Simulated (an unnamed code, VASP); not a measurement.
# MoP (P-6m2) in two plane-wave programs

One calculation is typed for both programs; each brings its own data sets. How far apart do they land? The two relaxations start from unlike cells of this crystal (the structure described is the unnamed code's start), so only their ends are compared.

Method: plane waves, with VASP 6.6.1 beside it; PBEsol, in the unnamed code.

### Step 1. Starting point

It takes space group P-6m2 (No. 187, hexagonal). Conventional cell: a = 3.235 Å, b = 3.235 Å, c = 3.182 Å, α = 90.00°, β = 90.00°, γ = 120.00°. Mo has 6 P at 2.45 Å nearest. Nearest to P lie 6 Mo at 2.45 Å. Farther neighbours are not listed.

### Step 2. VASP: relaxation of cell and atoms, PBEsol

The relaxed volume is the usual yardstick between codes: in a stiff, nearly cubic crystal its relative difference is about their pressure difference at one cell divided by the bulk modulus.

Lines of VASP's logs that name or quote its potential files are left out.

Contents of INCAR:

```
SYSTEM = MoP
PREC = Accurate
ENCUT = 500
EDIFF = 1E-07
NELM = 120
ISMEAR = -1
SIGMA = 0.05
LREAL = .FALSE.
ALGO = Normal
GGA = PS
NBANDS = 15
LASPH = .TRUE.
LORBIT = 11
LWAVE = .FALSE.
LCHARG = .FALSE.
ISIF = 3
IBRION = 2
NSW = 80
EDIFFG = -0.005
GGA_COMPAT = .FALSE.
NELMIN = 4
```

Contents of POSCAR:

```
MoP
1.0
    3.2082975633      0.0000000047      0.0000000000
   -1.6041492735      2.7784671855      0.0000000000
    0.0000000000      0.0000000000      3.1740515867
Mo P
1 1
Direct
    0.0000000000      0.0000000000      0.0000000000
    0.3333334959      0.6666667857      0.4999998429
```

Contents of KPOINTS:

```
Automatic mesh
0
Gamma
14 14 12
0 0 0
```

The projector-augmented-wave data sets are Mo_sv and P (PBE family, release 64).

Run with:

```bash
$ mpirun -np 1 vasp_std
```

Numbers of over 12 decimals in the logs are rounded to 6 here.

The log of the run:

```text
[banner, memory and clock lines left out]
running    1 mpi-ranks, on    1 nodes
 distrk:  each k-point on    1 cores,    1 groups
 distr:  one band on    1 cores,    1 groups

 POSCAR found type information on POSCAR MoP
 POSCAR found :  2 types and       2 ions
|                                                                             |
|               ----> ADVICE to this user running VASP <----                  |
|                                                                             |
|     You enforced a specific xc type in the INCAR file but a different       |
|     [... a line on the potential file left out ...]
|     I HOPE YOU KNOW WHAT YOU ARE DOING!                                     |
|                                                                             |

 LDA part: xc-table for (Slater+PW92), standard interpolation
 POSCAR, INCAR and KPOINTS ok, starting setup
 FFT: planning ... GRIDC
 FFT: planning ... GRID_SOFT
 FFT: planning ... GRID
 WAVECAR not read
 entering main loop
       N       E                     dE             d eps       ncg     rms          rms(c)
DAV:   1     0.111529509303E+03    0.11153E+03   -0.98073E+03  5056   0.117E+03
DAV:   2    -0.177323630615E+02   -0.12926E+03   -0.12631E+03  6244   0.319E+02
DAV:   3    -0.200967136908E+02   -0.23644E+01   -0.23449E+01  6097   0.412E+01
DAV:   4    -0.201074835689E+02   -0.10770E-01   -0.10768E-01  6272   0.321E+00
DAV:   5    -0.201075717889E+02   -0.88220E-04   -0.88219E-04  6174   0.275E-01    0.234E+01
DAV:   6    -0.191146054386E+02    0.99297E+00   -0.41340E+00  5502   0.173E+01    0.551E+00
DAV:   7    -0.190695742169E+02    0.45031E-01   -0.19111E-01  5208   0.379E+00    0.411E+00
DAV:   8    -0.190546747763E+02    0.14899E-01   -0.32588E-02  6419   0.138E+00    0.307E-01
DAV:   9    -0.190545606605E+02    0.11412E-03   -0.61839E-04  5572   0.234E-01    0.194E-01
DAV:  10    -0.190545335968E+02    0.27064E-04   -0.21676E-04  6216   0.145E-01    0.290E-02
DAV:  11    -0.190545322748E+02    0.13220E-05   -0.14177E-05  5530   0.363E-02    0.172E-02
DAV:  12    -0.190545321392E+02    0.13562E-06   -0.52353E-07  6153   0.581E-03    0.223E-03
DAV:  13    -0.190545320369E+02    0.10223E-06   -0.19171E-08  2842   0.124E-03    0.645E-04
DAV:  14    -0.190545320258E+02    0.11135E-07   -0.34299E-09  2772   0.496E-04
   1 F= -.19054532E+02 E0= -.19051579E+02  d E =-.190545E+02
 curvature:   0.00 expect dE= 0.000E+00 dE for cont linesearch  0.000E+00
 trial: gam= 0.00000 g(F)=  0.118E-42 g(S)=  0.639E-05 ort = 0.000E+00 (trialstep = 0.100E+01)
 search vector abs. value=  0.639E-05
 bond charge predicted
       N       E                     dE             d eps       ncg     rms          rms(c)
DAV:   1    -0.190546266243E+02   -0.94587E-04   -0.22460E-03  5180   0.540E-01    0.122E-01
DAV:   2    -0.190545372521E+02    0.89372E-04   -0.38193E-04  5145   0.187E-01    0.182E-02
DAV:   3    -0.190545299399E+02    0.73121E-05   -0.12847E-05  5467   0.262E-02    0.936E-03
DAV:   4    -0.190545283250E+02    0.16149E-05   -0.60786E-06  5488   0.214E-02    0.681E-03
DAV:   5    -0.190545280955E+02    0.22958E-06   -0.10747E-07  4915   0.303E-03    0.383E-03
DAV:   6    -0.190545278085E+02    0.28693E-06   -0.57855E-08  3234   0.207E-03    0.252E-04
DAV:   7    -0.190545278065E+02    0.20509E-08   -0.50025E-09  2555   0.679E-04
   2 F= -.19054528E+02 E0= -.19051571E+02  d E =0.421932E-05
 trial-energy change:    0.000004  1 .order    0.000004   -0.000006    0.000014
 step:   0.2855(harm=  0.3163)  dis= 0.00000  next Energy=   -19.054533 (dE=-0.900E-06)
 bond charge predicted
       N       E                     dE             d eps       ncg     rms          rms(c)
DAV:   1    -0.190545826349E+02   -0.54826E-04   -0.11472E-03  5166   0.386E-01    0.872E-02
DAV:   2    -0.190545362172E+02    0.46418E-04   -0.19436E-04  5145   0.133E-01    0.130E-02
DAV:   3    -0.190545328247E+02    0.33926E-05   -0.65122E-06  5446   0.187E-02    0.672E-03
DAV:   4    -0.190545323855E+02    0.43914E-06   -0.30990E-06  5481   0.153E-02    0.489E-03
DAV:   5    -0.190545326487E+02   -0.26317E-06   -0.53082E-08  3668   0.215E-03    0.272E-03
DAV:   6    -0.190545328791E+02   -0.23043E-06   -0.28167E-08  2583   0.150E-03    0.191E-04
DAV:   7    -0.190545328817E+02   -0.25498E-08   -0.27475E-09  2520   0.510E-04
   3 F= -.19054533E+02 E0= -.19051579E+02  d E =-.855903E-06
 curvature:  -0.16 expect dE=-0.814E-08 dE for cont linesearch -0.638E-08
 trial: gam=-0.07145 g(F)=  0.559E-43 g(S)=  0.516E-07 ort = 0.508E-06 (trialstep = 0.857E+00)
 search vector abs. value=  0.117E-07
 reached required accuracy - stopping structural energy minimisation
```

OUTCAR, selected parts (step 2):

```text
ion  position               nearest neighbor table
   1  0.000  0.000  0.000-   2 2.44   2 2.44   2 2.44   2 2.44   2 2.44   2 2.44
   2  0.333  0.667  0.500-   1 2.44   1 2.44   1 2.44   1 2.44   1 2.44   1 2.44

  LATTYP: Found a hexagonal cell.
 ALAT       =     3.2082975633
 C/A-ratio  =     0.9893258104

 Subroutine GETGRP returns: Found 12 space group operations
 (whereof 12 operations were pure point group operations)

The static configuration has the point symmetry D_3h.

 Found    168 irreducible k-points:

   k-points           NKPTS =    168   k-points in BZ     NKDIM =    168   number of bands    NBANDS=     15

   dimension x,y,z NGX =    24 NGY =   24 NGZ =   24
   dimension x,y,z NGXF=    48 NGYF=   48 NGZF=   48

   ENCUT  =  500.0 eV  36.75 Ry    6.06 a.u.   5.85  5.85  5.79*2*pi/ulx,y,z

   NELECT =      19.0000    total number of electrons

 k-points in reciprocal lattice and weights: Automatic mesh
   0.00000000  0.00000000  0.00000000       0.000
   0.07142857  0.00000000  0.00000000       0.003
   0.14285714  0.00000000  0.00000000       0.003
   0.21428571 -0.00000000  0.00000000       0.003
   0.28571429  0.00000000  0.00000000       0.003
   0.35714286  0.00000000  0.00000000       0.003
   0.42857143 -0.00000000  0.00000000       0.003
   0.50000000  0.00000000  0.00000000       0.001
   0.07142857  0.07142857  0.00000000       0.003
[...]
0.28571429  0.28571429  0.50000000       0.003
   0.35714286  0.28571429  0.50000000       0.003

 average (electrostatic) potential at core
       1 -69.5472       2 -77.0560

 E-fermi :  12.0345

 k-point     1 :       0.0000    0.0000    0.0000
  band No.  band energies     occupation
    ...
      5      -1.9795      2.00000
      6       7.7330      2.00000
      7       8.6792      2.00000
      8       8.6792      2.00000
      9      11.3694      2.00000
     10      12.3336      0.00504
     11      12.3336      0.00504
     12      16.2585      0.00000
     13      16.2585      0.00000
     14      17.5937      0.00000
    ...

 k-point     2 :       0.0714    0.0000    0.0000
  band No.  band energies     occupation
    ...
      5      -1.8832      2.00000
      6       7.6965      2.00000
      7       8.5784      2.00000
      8       8.7629      2.00000
      9      10.8032      2.00000
     10      12.2940      0.01110
     11      12.9735      0.00000
     12      15.8365      0.00000
     13      16.0638      0.00000
     14      17.9391      0.00000
    ...

 k-point     3 :       0.1429    0.0000    0.0000
  band No.  band energies     occupation
    ...
      5      -1.6022      2.00000
      6       7.4202      2.00000
      7       8.5015      2.00000
      8       9.0051      2.00000
      9      10.0262      2.00000
     10      12.1855      0.09308
     11      13.9549      0.00000
     12      14.9541      0.00000
     13      15.6053      0.00000
     14      18.7052      0.00000
    ...

  Total        0.0010007      0.0010007      0.0003673     -0.0000000      0.0000000      0.0000000
  in kB        0.0566539      0.0566539      0.0207948     -0.0000000      0.0000000      0.0000000
  external PRESSURE =       0.0447008 kB  Pullay stress =       0.0000000 kB

  energy-cutoff  :      500.00
  volume of cell :       28.30
      direct lattice vectors                 reciprocal lattice vectors
     3.208485714  0.000000005  0.000000000     0.311673508  0.179944840 -0.000000000
    -1.604243349  2.778630129  0.000000000    -0.000000001  0.359889569 -0.000000000
     0.000000000  0.000000000  3.174290919    -0.000000000 -0.000000000  0.315030987

 POSITION                                       TOTAL-FORCE (eV/Angst)
 -----------------------------------------------------------------------------------
      0.00000      0.00000      3.17429         0.000000     -0.000000      0.000000
      0.00000      1.85242      1.58714        -0.000000      0.000000      0.000000
 -----------------------------------------------------------------------------------
    total drift:                               -0.000034     -0.000042      0.000001

  FREE ENERGIE OF THE ION-ELECTRON SYSTEM (eV)
  ---------------------------------------------------
  free  energy   TOTEN  =       -19.0545328817 eV

  energy  without entropy=      -19.0486249971  energy(sigma->0) =      -19.05157894

 reached required accuracy - stopping structural energy minimisation

 total charge
# of ion       s       p       d       tot
------------------------------------------
    1        2.279   6.199   4.160  12.638
    2        1.010   1.511   0.000   2.521
--------------------------------------------------
tot          3.289   7.710   4.160  15.159

[... 3 further parts left out ...]
```

### Step 3. The unnamed code: relaxation of cell and atoms, PBEsol

The unnamed code runs on its default PAW (the set named soft_2) files.

Its own start cell and the same functional, mesh and smearing now go to the unnamed code.

Contents of input.yaml:

```yaml
crystal:
  lattice:
    - [3.2347551, 0.0, 0.0]
    - [-1.6173775, 2.8013801, 0.0]
    - [0.0, 0.0, 3.1822788]
  atoms:
    - { symbol: Mo, position: [0.0, 0.0, 0.0] }
    - { symbol: P, position: [0.33333333, 0.66666667, 0.5] }
basis:
  ecutwfc: 420
  xc_grid: 2
hamiltonian:
  xc: pbesol
kpoints:
  mp_grid: { grid: [14, 14, 12] }
scf:
  occupations: { method: fermi_dirac, width: 0.05 }
  max_iter: 150
output:
  forces: true
  stress: true
relax:
  f_tol: 0.01
  max_steps: 60
  cell: {}
checkpoint:
  write: "../pbesol.run"
  compress: false
  write_wavefunctions: false
  write_every: 100000
```

Run with:

```bash
$ dft run input.yaml --threads 1 --pin off --max-ram 2355MiB --backend cpu --events-out ev --progress --plain --runs-dir out
```

The log of the run:

```text
Engine: dft, aarch64-unknown-linux-gnu
Pseudopotentials: kind: paw
Pseudopotential: Mo, paw, valence charge 14, recommended cutoff 420 eV (normal), Mo.paw
Pseudopotential: P, paw, valence charge 5, recommended cutoff 420 eV (normal), P.paw
Functional definition: PBEsol
  exchange = pbesol_x
  correlation = pbesol_c
Crystal: 2 atoms, lattice volume = 28.837 Å³
Basis set: ecut = 420 eV, 575 PW (Γ), exchange–correlation on 48×48×48 points (8 copies of the dense FFT grid, shifted against one another)
Bands: 14, of which v1, the nominal top of the filled ones, is band 10 counted from 1 (9 counted from 0)
Symmetry: 12 space group operations
Space group: P-6m2 (ITA 187), of the structure as read, at distance tolerance 3.1e-5 Å
k-points: 168 of 2352 (time reversal used)
Non-local potential: Mo, projectors of the file, l = 0: 3, l = 1: 2, l = 2: 2, l = 3: 1
Non-local potential: P, projectors of the file, l = 0: 2, l = 1: 2, l = 2: 2
PAW form: soft (Blöchl's): semilocal exchange-correlation on the pseudo side does not see the compensation charge
PAW frozen core: Mo, regenerated for the run's functional, and the local potential with it (the file was generated under x = pbe(κ = 0.804, μ = 0.219515), c = pbe(β = 0.066725))
PAW frozen core: P, regenerated for the run's functional, and the local potential with it (the file was generated under x = pbe(κ = 0.804, μ = 0.219515), c = pbe(β = 0.066725))
PAW one-centre angular grid: Mo, 590 points (default); XC on 64 Gauss nodes
PAW one-centre angular grid: P, 110 points (default); XC on 64 Gauss nodes
Initial density: superposition of atomic densities (neutral atoms: chi_scale 0, normalization atom), corrected by the library's trained network
Initial wavefunctions: pseudopotential atomic-orbital guess
Functional: x = pbesol(κ = 0.804, μ = 0.123457), c = pbesol(β = 0.046)
SCF iter   1: F=—  HF=-5639.032110 eV  |F-HF|=—  |Δ(HF+E_count)|=         —  Δρ=7.47e-3  dr2=6.97e-3  ethr=1.77e-3  ⟨swp⟩=5.5  Hψ=13897  notcnv=0
preconditioner: auto → none  [metal: Δε(μ)=0.004 eV  Ē_g=8.800 eV  σ=0.050 eV  W_gap=0.02  n_scr=8 (ndim 8)  ℏωp=22.9 eV  f_vac=0.000  D(μ)=0.71/eV (n_scr^D=2)  sad-step TF]
SCF iter   2: F=—  HF=-5639.031791 eV  |F-HF|=—  |Δ(HF+E_count)|=   3.19e-4  Δρ=4.29e-3  dr2=2.48e-3  ethr=3.67e-5  ⟨swp⟩=1.1  Hψ=3724  notcnv=0
SCF iter   3: F=—  HF=-5639.031760 eV  |F-HF|=—  |Δ(HF+E_count)|=   3.09e-5  Δρ=2.15e-4  dr2=8.34e-6  ethr=1.30e-5  ⟨swp⟩=2.3  Hψ=3476  notcnv=0
SCF iter   4: F=—  HF=-5639.031758 eV  |F-HF|=—  |Δ(HF+E_count)|=   2.53e-6  Δρ=3.90e-5  dr2=2.95e-7  ethr=4.39e-8  ⟨swp⟩=2.3  Hψ=3865  notcnv=0
iter 5 did not close the SCF: its close was put off for the readings that it lacked (scf_convergence_deferred on its scf_iter line)
SCF iter   5: F=-5639.031758 eV  HF=-5639.031758 eV  |F-HF|=5.21e-9  |Δ(HF+E_count)|=   2.69e-8  Δρ=6.18e-6  dr2=8.88e-9  ethr=1.55e-9  ⟨swp⟩=2.4  Hψ=3759  notcnv=0
SCF iter   6: F=-5639.031758 eV  HF=-5639.031758 eV  |F-HF|=1.06e-10  |Δ(HF+E_count)|=   2.09e-9  Δρ=1.37e-6  dr2=3.29e-10  ethr=4.67e-11  ⟨swp⟩=1.8  Hψ=7394  notcnv=0
SCF 1 converged in 6 iterations: F = -5639.031758 eV  dr2 = 3.29e-10
  greatest PAW one-centre occupation: 0.999 electrons in one spin orbital (limit 2), on the Mo atom at site 0 (counted from 0), in its partial waves of l = 0
relax step   1: F+E_penalty+E_count = -5639.03175755 eV  Δ(F+E_penalty+E_count) = +0.000e0 eV  max|allowed force component| = 7.401e-17 eV/Å  Δτ_max = 0.0000 Å  P = -4.484 GPa  Ω = 28.837 Å³  (6 SCF iters, dr2 threshold 1.00e-7 eV, accepted)
[...]
relax step   2: F+E_penalty+E_count = -5639.03747290 eV  Δ(F+E_penalty+E_count) = -5.715e-3 eV  max|allowed force component| = 9.252e-18 eV/Å  Δτ_max = 0.0000 Å  P = +1.560 GPa  Ω = 28.027 Å³  energy of the carried Pulay correction = +1.691e-4 eV  (6 SCF iters, dr2 threshold 2.00e-7 eV, accepted)
[...]
relax step   3: F+E_penalty+E_count = -5639.04027355 eV  Δ(F+E_penalty+E_count) = -2.801e-3 eV  max|allowed force component| = 5.551e-17 eV/Å  Δτ_max = 0.0000 Å  P = -0.071 GPa  Ω = 28.266 Å³  energy of the carried Pulay correction = +1.204e-4 eV  (6 SCF iters, dr2 threshold 2.00e-7 eV, accepted)
[...]
relax step   4: F+E_penalty+E_count = -5639.04027821 eV  Δ(F+E_penalty+E_count) = -4.657e-6 eV  max|allowed force component| = 6.476e-17 eV/Å  Δτ_max = 0.0000 Å  P = -0.003 GPa  Ω = 28.257 Å³  energy of the carried Pulay correction = +1.222e-4 eV  (7 SCF iters, dr2 threshold 1.90e-8 eV, accepted)
[...]
relax step   5: F+E_penalty+E_count = -5639.04016485 eV  Δ(F+E_penalty+E_count) = +1.134e-4 eV  max|allowed force component| = 5.551e-17 eV/Å  Δτ_max = 0.0000 Å  P = -0.006 GPa  Ω = 28.257 Å³  stress off target by 6.52e-3 GPa  SCF on the basis re-selected at this cell (its energy is not comparable with the rows above)  (8 SCF iters)
basis re-selected at this cell: Δ(F+E_penalty+E_count) = +1.134e-4 eV, ΔP = -0.003 GPa vs the last step (what re-selecting the basis moved, of the pressure what is left beyond the Pulay correction that the steps carried, after the strain that the cell walked since its last selection, with what the two solves' SCF thresholds leave and, on support functions, any second-order correction that the steps lacked; it is no m [...]
SCF converged after 8 iterations
Free energy (F): -5639.040165 eV
Harris-Foulkes:  -5639.040165 eV  (|F-HF|=1.82e-12)
Internal energy: -5639.034263 eV  (E = F + TS)
E sigma→0 (E₀):  -5639.037214 eV
Entropy (-TS):   -0.005902 eV (-2.951 meV/atom)
Fermi energy:    17.470206 eV
--- Per-component energies (eV) ---
  E_band       = -58.458049
  E_kinetic    = 518.299394
  E_local      = -1015.762011  (includes V_loc(G=0)·N_el)
  E_nonlocal   = 178.510958
  E_hartree    = 353.382078
  E_xc         = -246.413148
  E_vxc        = -293.133402  (∫ρ·V_xc dr)
  E_paw        = -3698.271948  (= ΣΔE_a)
  E_vpaw       = -153.137191  (= ΣTr[D̂ρ^β])
  E_aug_tail   = 0.000045  (compensation charges beyond the density's cutoff)
  E_ewald      = -1729.035027
  E_core_change = 0.255395  (= ΣΔE_core)
  E_smearing   = -0.005902  (= −TS)
  E_closure    = 0.000000  (closes the sum)
  Σ components = -5639.040165   (vs F -5639.040165, Δ=0.00e0)
--- Forces (eV/Å), atoms counted from 1 ---
  atom   1  Mo     0.00000000     0.00000000     0.00000000
  atom   2  P     -0.00000000     0.00000000     0.00000000
  max |Σ_I F_I| component: 2.22e-16 eV/Å
--- Stress (GPa, compression-positive) ---
       -0.006516       0.000000       0.000000
        0.000000      -0.006516      -0.000000
        0.000000      -0.000000      -0.005813
  P = ⅓ Tr σ = -0.0063 GPa (-0.063 kbar)
--- Relaxed structure (4 steps of the walk, 4 accepted, 1 SCFs on fresh bases) ---
  F+E_penalty+E_count = -5639.04016485 eV   max|allowed force component| = 5.551e-17 eV/Å   (the final SCF, on the basis selected at the relaxed cell)
  cell:  # Å, volume = 28.2573 Å³
    - [3.206894, -2.8618878849422405e-8, 0.0]
    - [-1.603447, 2.777252, 0.0]
    - [0.0, 0.0, 3.172716]
  atoms:
    - { symbol: Mo, position: [-1.8503717008154225e-17, 1.850371700815422e-17, 0.0] }
    - { symbol: P, position: [0.333333, 0.666667, 0.5] }
```

Wall time 23 s (1 thread of Arm Neoverse V2, shared host); peak memory 0.37 GiB.

In the SCF lines HF is the Harris–Foulkes energy and dr2 the Hartree energy of the density residual, in eV; the loop may stop once dr2 is under the threshold and the program's other checks hold. Hψ counts applications of the Hamiltonian.

### Step 4. Differences

Known differences besides the potentials themselves: the cutoff is 420 eV in the unnamed code and 500 eV in VASP; the unnamed code makes its cores anew for this functional, VASP keeps those of its PBE data sets; the unnamed code adds a Pulay correction to the stress that steers its cell, VASP none. Total energies have different zeros and are not compared.

Both answers:

| quantity | unnamed code | VASP | difference |
| --- | --- | --- | --- |
| volume (Å³) | 28.26 | 28.30 | -0.15 % |
| edge a after relaxation, in the typed setting (Å) | 3.207 | 3.208 | -0.05 % |
| edge c after relaxation, in the typed setting (Å) | 3.173 | 3.174 | -0.05 % |

### Step 5. Outcome

```json
{
 "difference in volume (relaxation of cell and atoms, PBEsol)": "-0.15 %"
}
```

**Reading.** The difference in volume is -0.15 % (relaxation of cell and atoms, PBEsol), within the 1.2 % picked in this series as the mark of a large difference, as far as the stopping tolerances let one tell. Such differences can come from data sets, numerical settings and the points named under the comparisons, not from the functional's error against experiment.

[Lines on the potential files, build, host, timing and source positions are cut from VASP's logs without a mark.]

[Logs are printed without paths, hosts, clocks, repeated set-up lines and the standing remarks that a program may print on its own settings, such as how far it seeks lower states.]

[Hosts, paths, dates, database ids (printed as entryN), source tags and the programs' standing remarks are cut or masked in the printed files.]

[VASP runs that did not converge can be left out without a line of their own.]
